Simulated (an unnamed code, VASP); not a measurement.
# CaF2 (fluorite): VASP beside the unnamed code, part 2 of 2

One calculation is typed for both programs; each brings its own data sets and cutoff. How far apart do they land?

VASP 6.6.1 and the unnamed code.

So far. Step 4 (Side by side): The walks stopped with 0.01 GPa left in the unnamed code and 0.06 GPa in VASP; each walk ends within a tolerance, so the volume difference is uncertain by about these residues over the bulk modulus, most in soft cells.

## 5. VASP: relaxation of cell and atoms, PBE with D3(BJ)

Level of this step: PBE with D3(BJ); plane waves and PAW (Ca_sv, F) (VASP).

The relaxed volume is the usual yardstick between codes: its relative difference is about their pressure difference at one cell divided by the bulk modulus.

File INCAR:

```
SYSTEM = CaF2
PREC = Accurate
ENCUT = 560
EDIFF = 1E-06
NELM = 100
ISMEAR = -1
SIGMA = 0.05
LREAL = .FALSE.
ALGO = Normal
GGA = PE
IVDW = 12
NBANDS = 18
LORBIT = 11
LWAVE = .FALSE.
LCHARG = .FALSE.
KPAR = 2
IBRION = 2
NSW = 60
ISIF = 3
EDIFFG = -0.01
```

File POSCAR:

```
CaF2
1.0
    0.0000000000      2.7316045000      2.7316045000
    2.7316045000      0.0000000000      2.7316045000
    2.7316045000      2.7316045000      0.0000000000
Ca F
1 2
Direct
    0.0000000000      0.0000000000      0.0000000000
    0.2500000000      0.2500000000      0.2500000000
    0.7500000000      0.7500000000      0.7500000000
```

File KPOINTS:

```
Automatic mesh
0
Gamma
6 6 6
0 0 0
```

PAW data sets: Ca_sv and F (PBE family, release 64).

Run with:

```
> mpirun -np 2 vasp_std
```

Numbers of over 12 decimals in the logs are rounded to 6 here.

Log:

```text
[banner, memory and clock lines left out]
running    2 mpi-ranks, on    1 nodes
[...]
LDA part: xc-table for (Slater+PW92), standard interpolation
 POSCAR, INCAR and KPOINTS ok, starting setup
[...]
entering main loop
       N       E                     dE             d eps       ncg     rms          rms(c)
DAV:   1     0.224544807858E+03    0.22454E+03   -0.14179E+04   576   0.144E+03
DAV:   2    -0.752076601659E+01   -0.23207E+03   -0.22701E+03   706   0.370E+02
DAV:   3    -0.182721051346E+02   -0.10751E+02   -0.10723E+02   620   0.857E+01
DAV:   4    -0.186305446922E+02   -0.35844E+00   -0.35820E+00   948   0.122E+01
[...]
DAV:  11    -0.173307649745E+02   -0.21754E-04   -0.58612E-05   706   0.651E-02    0.108E-02
DAV:  12    -0.173307703100E+02   -0.53355E-05   -0.15769E-05   750   0.371E-02    0.411E-03
DAV:  13    -0.173307700711E+02    0.23886E-06   -0.39818E-06   694   0.176E-02
   1 F= -.17800092E+02 E0= -.17800092E+02  d E =-.178001E+02
[...]
N       E                     dE             d eps       ncg     rms          rms(c)
DAV:   1    -0.173491845179E+02   -0.18414E-01   -0.31662E-01   690   0.532E+00    0.915E-01
DAV:   2    -0.173363923710E+02    0.12792E-01   -0.56869E-02   636   0.183E+00    0.235E-01
DAV:   3    -0.173351600343E+02    0.12323E-02   -0.23403E-03   866   0.557E-01    0.968E-02
DAV:   4    -0.173349796857E+02    0.18035E-03   -0.11963E-03   910   0.260E-01    0.321E-02
DAV:   5    -0.173349826352E+02   -0.29495E-05   -0.17010E-05   636   0.391E-02    0.311E-02
DAV:   6    -0.173350091352E+02   -0.26500E-04   -0.56512E-05   968   0.388E-02    0.136E-02
DAV:   7    -0.173350059362E+02    0.31990E-05   -0.47122E-06   688   0.256E-02    0.477E-03
DAV:   8    -0.173350052224E+02    0.71380E-06   -0.83885E-07   482   0.100E-02
   2 F= -.17800561E+02 E0= -.17800561E+02  d E =-.468717E-03
 trial-energy change:   -0.000469  1 .order   -0.000557   -0.001321    0.000206
 step:   0.8117(harm=  0.8649)  dis= 0.00000  next Energy=   -17.800581 (dE=-0.489E-03)
 reached required accuracy - stopping structural energy minimisation
```

From OUTCAR (step 5):

```text
 Edisp (eV)   -0.46932

 Edisp (eV)   -0.46556

  Total      -0.02585    -0.02585    -0.02585    -0.00000     0.00000    -0.00000
  in kB      -1.00794    -1.00794    -1.00794    -0.00000     0.00000    -0.00000
  external pressure =       -1.01 kB  Pullay stress =        0.00 kB

 POSITION                                       TOTAL-FORCE (eV/Angst)
 -----------------------------------------------------------------------------------
      0.00000      0.00000      0.00000         0.000000     -0.000000      0.000000
      1.36944      1.36944      1.36944        -0.000000     -0.000000     -0.000000
      4.10831      4.10831      4.10831         0.000000      0.000000      0.000000
 -----------------------------------------------------------------------------------
    total drift:                                0.000000     -0.000000      0.000000

  FREE ENERGIE OF THE ION-ELECTRON SYSTEM (eV)
  ---------------------------------------------------
  free  energy   TOTEN  =       -17.8005609999 eV

  energy  without entropy=      -17.8005609998  energy(sigma->0) =      -17.80056100

[... 2 parts as in an earlier step ...]

[... 2 further parts left out ...]
[key lines of the parts left out:]
E-fermi :   0.0527
```

## 6. The unnamed code: relaxation of cell and atoms, PBE with D3(BJ)

The same cell, functional, mesh and smearing now go to the unnamed code, which takes its cutoff from its data sets.

File input.yaml:

```yaml
crystal:
  lattice:
    - [0.0, 2.7316045, 2.7316045]
    - [2.7316045, 0.0, 2.7316045]
    - [2.7316045, 2.7316045, 0.0]
  atoms:
    - { symbol: Ca, position: [0.0, 0.0, 0.0] }
    - { symbol: F, position: [0.25, 0.25, 0.25] }
    - { symbol: F, position: [0.75, 0.75, 0.75] }
hamiltonian:
  xc: pbe
  pseudopotentials: { kind: paw }
  dispersion: d3bj
kpoints:
  mp_grid: { grid: [6, 6, 6] }
scf:
  occupations: { method: fermi_dirac, width: 0.05 }
relax:
  f_tol: 0.01
  max_steps: 60
  cell: { stress_tol: 0.05 }
output:
  forces: true
  stress: true
```

Run with:

```
> dft run input.yaml --threads 4 --pin off --max-ram 9216MiB --backend cpu --events-out ev --progress --plain --runs-dir out
```

Log:

```text
[...]
Crystal: 3 atoms, lattice volume = 40.765 Å³
Basis set: ecut = 420 eV, 821 PW (Γ), exchange–correlation on 54×54×54 points (8 copies of the dense FFT grid, shifted against one another)
Bands: 16, of which v1, the nominal top of the filled ones, is band 12 counted from 1 (11 counted from 0)
Symmetry: 48 space group operations
[...]
k-points: 16 of 216
[...]
-0.000000      -0.000000       0.003956
  P = ⅓ Tr σ = 0.0040 GPa (0.040 kbar)
--- Relaxed structure (3 steps of the walk, 3 accepted, 2 SCFs on fresh bases) ---
[...]
cell:  # Å, volume = 40.9020 Å³
    - [0, 2.734669, 2.734669]
    - [2.734669, 0, 2.734669]
    - [2.734669, 2.734669, 0]
  atoms:
    - { symbol: Ca, position: [0, 0, 0] }
    - { symbol: F, position: [0.250000, 0.250000, 0.250000] }
    - { symbol: F, position: [0.750000, 0.750000, 0.750000] }
[key lines of the parts left out:]
SCF converged after 6 iterations
Free energy (F): -3440.273230 eV
Fermi energy:    6.978645 eV
```

It took 2 s on 4 threads of Arm Neoverse N1, shared host; peak memory 0.26 GiB; 5.8 s of CPU time.

## 7. Differences

What differs besides the data sets and the points named for the pairs above, as far as they apply: the cutoff is 420 eV in the unnamed code and 560 eV in VASP; VASP leaves aspherical gradient terms in its spheres out (LASPH is not set), the unnamed code keeps them. Total energies have different zeros and are not compared.

The two programs side by side:

```csv
quantity,unnamed code,VASP,difference
volume (Å³),40.90,41.09,-0.46 %
"edge a after relaxation, in the typed setting (Å)",3.867,3.873,-0.15 %
```

The walks stopped with 0.00 GPa left in the unnamed code and -0.10 GPa in VASP; each walk ends within a tolerance, so the volume difference is uncertain by about these residues over the bulk modulus, most in soft cells.

## 8. Results

* difference in volume (relaxation of cell and atoms, r2SCAN): -0.59 %
* difference in volume (relaxation of cell and atoms, PBE with D3(BJ)): -0.46 %

**Reading.** The difference in volume is -0.59 % (relaxation of cell and atoms, r2SCAN), within the 1.2 % picked in this series as the mark of a large difference, as far as the stopping tolerances let one tell. How closely two codes agree says nothing of how well the functional describes the real material.

[Lines on the potential files, build, host, timing and source positions are cut from VASP's logs without a mark.]

[Logs are printed without paths, hosts, clocks, repeated set-up lines and the standing remarks that a program may print on its own settings, such as how far it seeks lower states.]

[Hosts, paths, dates, database ids (printed as entryN), source tags and the programs' standing remarks are cut or masked in the printed files.]
